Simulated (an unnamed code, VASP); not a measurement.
# InSe: VASP beside the unnamed code, part 2 of 2

Aim: how closely do two programs agree when they are given the same cell, functional and k mesh? The cell is taken from a series of runs on this material, whose earlier steps may have relaxed, scaled, displaced or heated it; both programs get it as it stands.

VASP 6.6.1 and the unnamed code.

So far: Starting point; the unnamed code: single point, PBE, pair 1; VASP: single point, PBE, pair 1; Side by side.

## (5) VASP: single point, PBE, pair 2

Level of this step: PBE; plane waves and PAW (Se, In_d) (VASP).

A single point takes one fixed geometry, so differences don't come from the geometry; what else differs is listed under the comparison. This pair takes another cell of the material, with 8 atoms against 4 for the pair before.

Contents of INCAR:

```
SYSTEM = InSe
PREC = Accurate
ENCUT = 400
EDIFF = 1E-06
NELM = 120
ISMEAR = 0
SIGMA = 0.01
LREAL = .FALSE.
ALGO = Normal
GGA = PE
NBANDS = 47
LORBIT = 11
LWAVE = .FALSE.
LCHARG = .FALSE.
ISIF = 2
LDIPOL = .TRUE.
IDIPOL = 3
DIPOL = 0.5 0.5 0.5
LVHAR = .TRUE.
LASPH = .TRUE.
GGA_COMPAT = .FALSE.
EFERMI = MIDGAP
NELMDL = -8
KPAR = 2
```

Contents of POSCAR:

```
InSe
1.0
    4.0332661517      0.0000000000      0.0000000000
   -2.0166330758      3.4929109476      0.0000000000
    0.0000000000      0.0000000000     50.6000000000
Se In
4 4
Direct
    0.3333333333      0.6666666667      0.3646777383
    0.3333333333      0.6666666667      0.4708554273
    0.6666666666      0.3333333334      0.5291778991
    0.6666666666      0.3333333334      0.6353222617
    0.6666666666      0.3333333334      0.3901887342
    0.6666666666      0.3333333334      0.4454208876
    1.0000000000      0.0000000000      0.5545785117
    1.0000000000      0.0000000000      0.6098095269
```

Contents of KPOINTS:

```
Automatic mesh
0
Gamma
9 9 1
0 0 0
```

The projector-augmented-wave data sets are Se and In_d (PBE family, release 64).

Run with:

```sh
mpirun -np 2 vasp_std
```

Numbers of over 12 decimals in the logs are rounded to 6 here.

The program printed:

```text
[banner, memory and clock lines left out]
running    2 mpi-ranks, on    1 nodes
[...]
LDA part: xc-table for (Slater+PW92), standard interpolation
|                                                                             |
|           W    W    AA    RRRRR   N    N  II  N    N   GGGG   !!!           |
|           W    W   A  A   R    R  NN   N  II  NN   N  G    G  !!!           |
|           W    W  A    A  R    R  N N  N  II  N N  N  G       !!!           |
|           W WW W  AAAAAA  RRRRR   N  N N  II  N  N N  G  GGG   !            |
|           WW  WW  A    A  R   R   N   NN  II  N   NN  G    G                |
|           W    W  A    A  R    R  N    N  II  N    N   GGGG   !!!           |
|                                                                             |
|     One of the lattice vectors is very long (>50 A), but AMIN is rather     |
|     large. This can spoil convergence since charge sloshing might occur     |
|     along the long lattice vector. If problems with convergence are         |
|     observed, try to decrease AMIN to a smaller value (e.g. 0.01).          |
|     Note: This warning only applies if the self-consistency cycle is        |
|     used.                                                                   |
|                                                                             |

 POSCAR, INCAR and KPOINTS ok, starting setup
[...]
entering main loop
       N       E                     dE             d eps       ncg     rms          rms(c)
DAV:   1     0.594197428401E+03    0.59420E+03   -0.27559E+04  1400   0.109E+03
DAV:   2     0.434773700935E+02   -0.55072E+03   -0.53936E+03  1307   0.305E+02
DAV:   3    -0.266571102322E+02   -0.70134E+02   -0.69251E+02  1442   0.141E+02
DAV:   4    -0.291947491476E+02   -0.25376E+01   -0.25291E+01  1301   0.309E+01
[...]
DAV:  26    -0.283655830757E+02   -0.17541E-05   -0.22261E-08   819   0.160E-03    0.288E-04
DAV:  27    -0.283655844762E+02   -0.14005E-05   -0.33961E-08   837   0.872E-04    0.127E-04
DAV:  28    -0.283655848992E+02   -0.42297E-06   -0.62746E-09   795   0.437E-04
   1 F= -.28365585E+02 E0= -.28365585E+02  d E =0.000000E+00
```

Hardware: 2 MPI ranks of Intel Xeon Platinum 8259CL at 2.50GHz (Skylake/Cascade Lake), shared host.

OUTCAR, selected parts (step 5):

```text
  Total        2.1792344      2.1792344      1.8836587      0.0000000      0.0000000      0.0000000
  in kB        4.8980095      4.8980095      4.2336787      0.0000000      0.0000000      0.0000000
  external PRESSURE =       4.6765659 kB  Pullay stress =       0.0000000 kB

 POSITION                                       TOTAL-FORCE (eV/Angst)
 -----------------------------------------------------------------------------------
     -0.00000      2.32861     18.45269        -0.000000     -0.000000     -0.092072
     -0.00000      2.32861     23.82528        -0.000000     -0.000000     -0.006168
      2.01663      1.16430     26.77640        -0.000000      0.000000      0.002232
      2.01663      1.16430     32.14731         0.000000     -0.000000      0.091574
      2.01663      1.16430     19.74355        -0.000000      0.000000     -0.053797
      2.01663      1.16430     22.53830         0.000000     -0.000000     -0.022086
      0.00000      0.00000     28.06167        -0.000000     -0.000000      0.026066
      0.00000      0.00000     30.85636        -0.000000     -0.000000      0.054251
 -----------------------------------------------------------------------------------
    total drift:                                0.000001      0.000000      0.001493

  FREE ENERGIE OF THE ION-ELECTRON SYSTEM (eV)
  ---------------------------------------------------
  free  energy   TOTEN  =       -28.3655848992 eV

  energy  without entropy=      -28.3655848992  energy(sigma->0) =      -28.36558490

[... 3 further parts left out ...]
[key lines of the parts left out:]
E-fermi :  -2.0560
```

## (6) the unnamed code: single point, PBE, pair 2

The same cell, functional and mesh now go to the unnamed code, which takes its cutoff from its data sets.

The cell is taken from a series of runs on this material, whose earlier steps may have relaxed, scaled, displaced or heated it; both programs get it as it stands.

Contents of input.yaml:

```yaml
crystal:
  lattice:
    - [4.0332661517, 0.0, 0.0]
    - [-2.0166330758, 3.4929109476, 0.0]
    - [0.0, 0.0, 50.6]
  atoms:
    - { symbol: Se, position: [0.3333333333, 0.6666666667, 0.3646777383] }
    - { symbol: In, position: [0.6666666667, 0.3333333333, 0.3901887342] }
    - { symbol: In, position: [0.6666666667, 0.3333333333, 0.4454208876] }
    - { symbol: Se, position: [0.3333333333, 0.6666666667, 0.4708554273] }
    - { symbol: Se, position: [0.6666666667, 0.3333333333, 0.5291778991] }
    - { symbol: In, position: [0.0, 0.0, 0.5545785117] }
    - { symbol: In, position: [0.0, 0.0, 0.6098095269] }
    - { symbol: Se, position: [0.6666666667, 0.3333333333, 0.6353222617] }
  periodic: [true, true, false]
kpoints:
  mp_grid: { grid: [9, 9, 1] }
hamiltonian:
  xc: pbe
scf:
  occupations: { method: fixed }
  n_extra_bands: 6
output:
  eigenvalues: true
  forces: true
  stress: true
  band_densities: [{ e_range: [-0.08, 0] }, { e_range: [0.98, 1.11] }]
  volumetric_format: npy
```

Run with:

```sh
dft run input.yaml --threads 3 --pin off --max-ram 92160MiB --backend cuda --events-out ev --progress --plain --runs-dir out --devices 1 --max-vram 13GiB
```

The program printed:

```text
[...]
GPUs: using 1 of 1 available (devices: 1).
[...]
GPU FFT provider: cuFFT
GPU libraries: cuBLAS 13.8.2, cuFFT 12.4.0, cuSOLVER 12.3.4
Crystal: 8 atoms, lattice volume = 712.845 Å³
Basis set: ecut = 420 eV, 13993 PW (Γ), exchange–correlation on 54×54×720 points (8 copies of the dense FFT grid, shifted against one another)
[...]
k-point 11: bands = [... 54 lower, -7.3853, -7.2647, -7.0726, -6.9088, -3.4945, -3.4069, -2.9041, -2.8638, ... 2 higher]
--- Band densities, each state counted as filled ---
  window                                       electrons  max residual (eV)  cut levels
  e_range: [-0.08, 0]                           0.172840             1.6e-6           0
  e_range: [0.98, 1.11]                         0.024691             2.3e-6           0
[key lines of the parts left out:]
SCF converged after 9 iterations
Free energy (F): -44271.812702 eV
Fermi energy:    -5.629995 eV
P = ½ c Tr σ = 2.4809 N/m
```

Run time: 8.8 s. Hardware: 1 × NVIDIA H100 80GB HBM3 (shared by up to 6 runs) with 3 threads of AMD EPYC 7R13 (Zen 3), shared host; peak memory 1.3 GiB.

## (7) Comparison

What differs besides the data sets and the points named for the pairs above, as far as they apply: the data sets hold 116 valence electrons in the unnamed code (on its default PAW (the set named soft_2) files) and 76 in VASP. Total energies have different zeros and are not compared.

The two programs side by side:

```csv
quantity,unnamed code,VASP,difference
gap on the k mesh (eV),1.032,1.020,+0.011
```

Forces (eV/Å; atoms numbered as in POSCAR):

```csv
atom,"unnamed code x, y, z","VASP x, y, z"
Se1,"0.000, 0.000, -0.077","0.000, 0.000, -0.092"
Se2,"0.000, 0.000, -0.021","0.000, 0.000, -0.006"
Se3,"0.000, 0.000, 0.017","0.000, 0.000, 0.002"
Se4,"0.000, 0.000, 0.077","0.000, 0.000, 0.092"
In5,"0.000, 0.000, -0.066","0.000, 0.000, -0.054"
In6,"0.000, 0.000, -0.006","0.000, 0.000, -0.022"
In7,"0.000, 0.000, 0.010","0.000, 0.000, 0.026"
In8,"0.000, 0.000, 0.066","0.000, 0.000, 0.054"
```

The forces differ by 8.3 meV/Å r.m.s., which is 26.2 % of the r.m.s. force of 0.032 eV/Å (both taken over all components). A gap on the mesh is an upper bound, since the band edges may lie between its points. Where the cell holds vacuum, a pressure given here is an average over it and none of the material.

## (8) VASP: single point, PBE, pair 3

A single point takes one fixed geometry, so differences don't come from the geometry; what else differs is listed under the comparison.

INCAR: that of step 5 with these lines changed.

```diff
@@ -5,4 +5,4 @@
 NELM = 120
-ISMEAR = 0
-SIGMA = 0.01
+ISMEAR = -1
+SIGMA = 0.02
 LREAL = .FALSE.
```

POSCAR is that of step 5.

Contents of KPOINTS:

```
Automatic mesh
0
Gamma
6 6 1
0 0 0
```

Run with:

```sh
mpirun -np 2 vasp_std
```

The program printed:

```text
[banner, memory and clock lines left out]
running    2 mpi-ranks, on    1 nodes
[...]
LDA part: xc-table for (Slater+PW92), standard interpolation
 [... a notice as in an earlier step ...]

 POSCAR, INCAR and KPOINTS ok, starting setup
[...]
entering main loop
       N       E                     dE             d eps       ncg     rms          rms(c)
DAV:   1     0.585067490081E+03    0.58507E+03   -0.27565E+04   818   0.109E+03
DAV:   2     0.412689025652E+02   -0.54380E+03   -0.53294E+03   776   0.304E+02
DAV:   3    -0.264484929117E+02   -0.67717E+02   -0.67042E+02   813   0.140E+02
DAV:   4    -0.291635311052E+02   -0.27150E+01   -0.27068E+01   758   0.316E+01
[...]
DAV:  25    -0.283541344855E+02   -0.39025E-05   -0.51200E-08   494   0.982E-04    0.351E-04
DAV:  26    -0.283541361854E+02   -0.16999E-05   -0.18771E-08   476   0.742E-04    0.235E-04
DAV:  27    -0.283541371677E+02   -0.98234E-06   -0.19985E-08   486   0.653E-04
   1 F= -.28354137E+02 E0= -.28354137E+02  d E =-.539156E-12
```

From OUTCAR (step 8):

```text
  Total        2.2298727      2.2298727      1.8712236      0.0000000      0.0000000      0.0000000
  in kB        5.0118232      5.0118232      4.2057296      0.0000000      0.0000000      0.0000000
  external PRESSURE =       4.7431253 kB  Pullay stress =       0.0000000 kB

 POSITION                                       TOTAL-FORCE (eV/Angst)
 -----------------------------------------------------------------------------------
     -0.00000      2.32861     18.45269         0.000000      0.000000     -0.091172
     -0.00000      2.32861     23.82528        -0.000000     -0.000000     -0.008439
      2.01663      1.16430     26.77640         0.000000     -0.000000      0.004581
      2.01663      1.16430     32.14731         0.000000     -0.000000      0.090833
      2.01663      1.16430     19.74355         0.000000      0.000000     -0.054395
      2.01663      1.16430     22.53830        -0.000000      0.000000     -0.019639
      0.00000      0.00000     28.06167        -0.000000      0.000000      0.023596
      0.00000      0.00000     30.85636        -0.000000      0.000000      0.054636
 -----------------------------------------------------------------------------------
    total drift:                                0.000001      0.000000      0.001434

  FREE ENERGIE OF THE ION-ELECTRON SYSTEM (eV)
  ---------------------------------------------------
  free  energy   TOTEN  =       -28.3541371677 eV

  energy  without entropy=      -28.3541371677  energy(sigma->0) =      -28.35413717

[... 1 part as in an earlier step ...]

[... 2 further parts left out ...]
[key lines of the parts left out:]
E-fermi :  -2.0788
```

## (9) the unnamed code: single point, PBE, pair 3

The same cell, functional, mesh and smearing now go to the unnamed code, which takes its cutoff from its data sets.

The cell is taken from a series of runs on this material, whose earlier steps may have relaxed, scaled, displaced or heated it; both programs get it as it stands.

input.yaml, the sections that differ from step 6:

```yaml
kpoints:
  mp_grid: { grid: [6, 6, 1] }
  band_path:
    path:
      - [0, 0, 0]
      - [0.5, 0, 0]
      - [0.3333333333333, 0.3333333333333, 0]
      - [0, 0, 0]
    npoints: 10
scf:
  occupations: { method: fermi_dirac, width: 0.02 }
  n_extra_bands: 6
output:
  eigenvalues: true
  forces: true
  stress: true
  write_density: true
  write_potential: true
  elf: true
  volumetric_format: npy
# crystal, hamiltonian: as in step 6
```

Run with:

```sh
dft run input.yaml --threads 3 --pin off --max-ram 92160MiB --backend cuda --events-out ev --progress --plain --runs-dir out --devices 1 --max-vram 13GiB
```

The program printed:

```text
[...]
GPUs: using 1 of 1 available (devices: 1).
[...]
GPU FFT provider: cuFFT
GPU libraries: cuBLAS 13.8.2, cuFFT 12.4.0, cuSOLVER 12.3.4
Crystal: 8 atoms, lattice volume = 712.845 Å³
Basis set: ecut = 420 eV, 13993 PW (Γ), exchange–correlation on 54×54×720 points (8 copies of the dense FFT grid, shifted against one another)
[...]
k-point 0: bands = [... 54 lower, -6.4078, -6.3560, -6.3560, -5.6916, -4.5949, -3.8822, -3.1677, -3.0948, ... 2 higher]
  k-point 1: bands = [... 54 lower, -6.6898, -6.6010, -6.1434, -5.6779, -3.5630, -3.3198, -2.5210, -2.4395, ... 2 higher]
  k-point 2: bands = [... 54 lower, -7.1650, -7.0431, -6.4198, -6.2627, -3.6529, -3.5204, -3.3305, -3.1618, ... 2 higher]
  k-point 6: bands = [... 54 lower, -7.3822, -7.2604, -7.0697, -6.9051, -3.4912, -3.4041, -2.9004, -2.8606, ... 2 higher]
[key lines of the parts left out:]
SCF converged after 10 iterations
Free energy (F): -44271.801271 eV
Fermi energy:    -5.117683 eV
P = ½ c Tr σ = 2.5370 N/m
```

Elapsed: 7.1 s, on 1 × NVIDIA H100 80GB HBM3 (shared by up to 6 runs) with 3 threads of AMD EPYC 7R13 (Zen 3), shared host; peak memory 1.3 GiB.

## (10) Comparison

What differs besides the data sets and the points named for the pairs above, as far as they apply: the data sets hold 116 valence electrons in the unnamed code (on its default PAW (the set named soft_2) files) and 76 in VASP. Total energies have different zeros and are not compared.

The two programs side by side:

```csv
quantity,unnamed code,VASP,difference
gap on the k mesh (eV),1.083,1.071,+0.012
```

Forces (eV/Å; atoms numbered as in POSCAR):

```csv
atom,"unnamed code x, y, z","VASP x, y, z"
Se1,"0.000, 0.000, -0.076","0.000, 0.000, -0.091"
Se2,"0.000, 0.000, -0.023","0.000, 0.000, -0.008"
Se3,"0.000, 0.000, 0.020","0.000, 0.000, 0.005"
Se4,"0.000, 0.000, 0.076","0.000, 0.000, 0.091"
In5,"0.000, 0.000, -0.066","0.000, 0.000, -0.054"
In6,"0.000, 0.000, -0.004","0.000, 0.000, -0.020"
In7,"0.000, 0.000, 0.008","0.000, 0.000, 0.024"
In8,"0.000, 0.000, 0.066","0.000, 0.000, 0.055"
```

The forces differ by 8.3 meV/Å r.m.s., which is 26.5 % of the r.m.s. force of 0.031 eV/Å (both taken over all components). A gap on the mesh is an upper bound, since the band edges may lie between its points. Where the cell holds vacuum, a pressure given here is an average over it and none of the material.

## (11) Outcome

| Item | Value |
| --- | --- |
| r.m.s. force difference (single point, PBE, pair 1) | 8.4 meV/Å |
| r.m.s. force difference (single point, PBE, pair 2) | 8.3 meV/Å |
| r.m.s. force difference (single point, PBE, pair 3) | 8.3 meV/Å |

What this shows: The r.m.s. force difference is 8.4 meV/Å (single point, PBE, pair 1), within the 12 meV/Å picked in this series as the mark of a large difference. The data sets hold unlike numbers of valence electrons (58 in the unnamed code and 38 in VASP and 116 in the unnamed code and 76 in VASP), so part of the differences may come from the potentials. Pairs 2 and 3 hold one cell, so they aren't independent. 2 further pairs of this series are not shown here. Such differences can come from data sets, numerical settings and the points named under the comparisons, not from the functional's error against experiment.

[Lines on the potential files, build, host, timing and source positions are cut from VASP's logs without a mark.]

[Logs are printed without paths, hosts, clocks, repeated set-up lines and the standing remarks that a program may print on its own settings, such as how far it seeks lower states.]

[Hosts, paths, dates, database ids (printed as entryN), source tags and the programs' standing remarks are cut or masked in the printed files.]

[VASP runs that did not converge can be left out without a line of their own.]
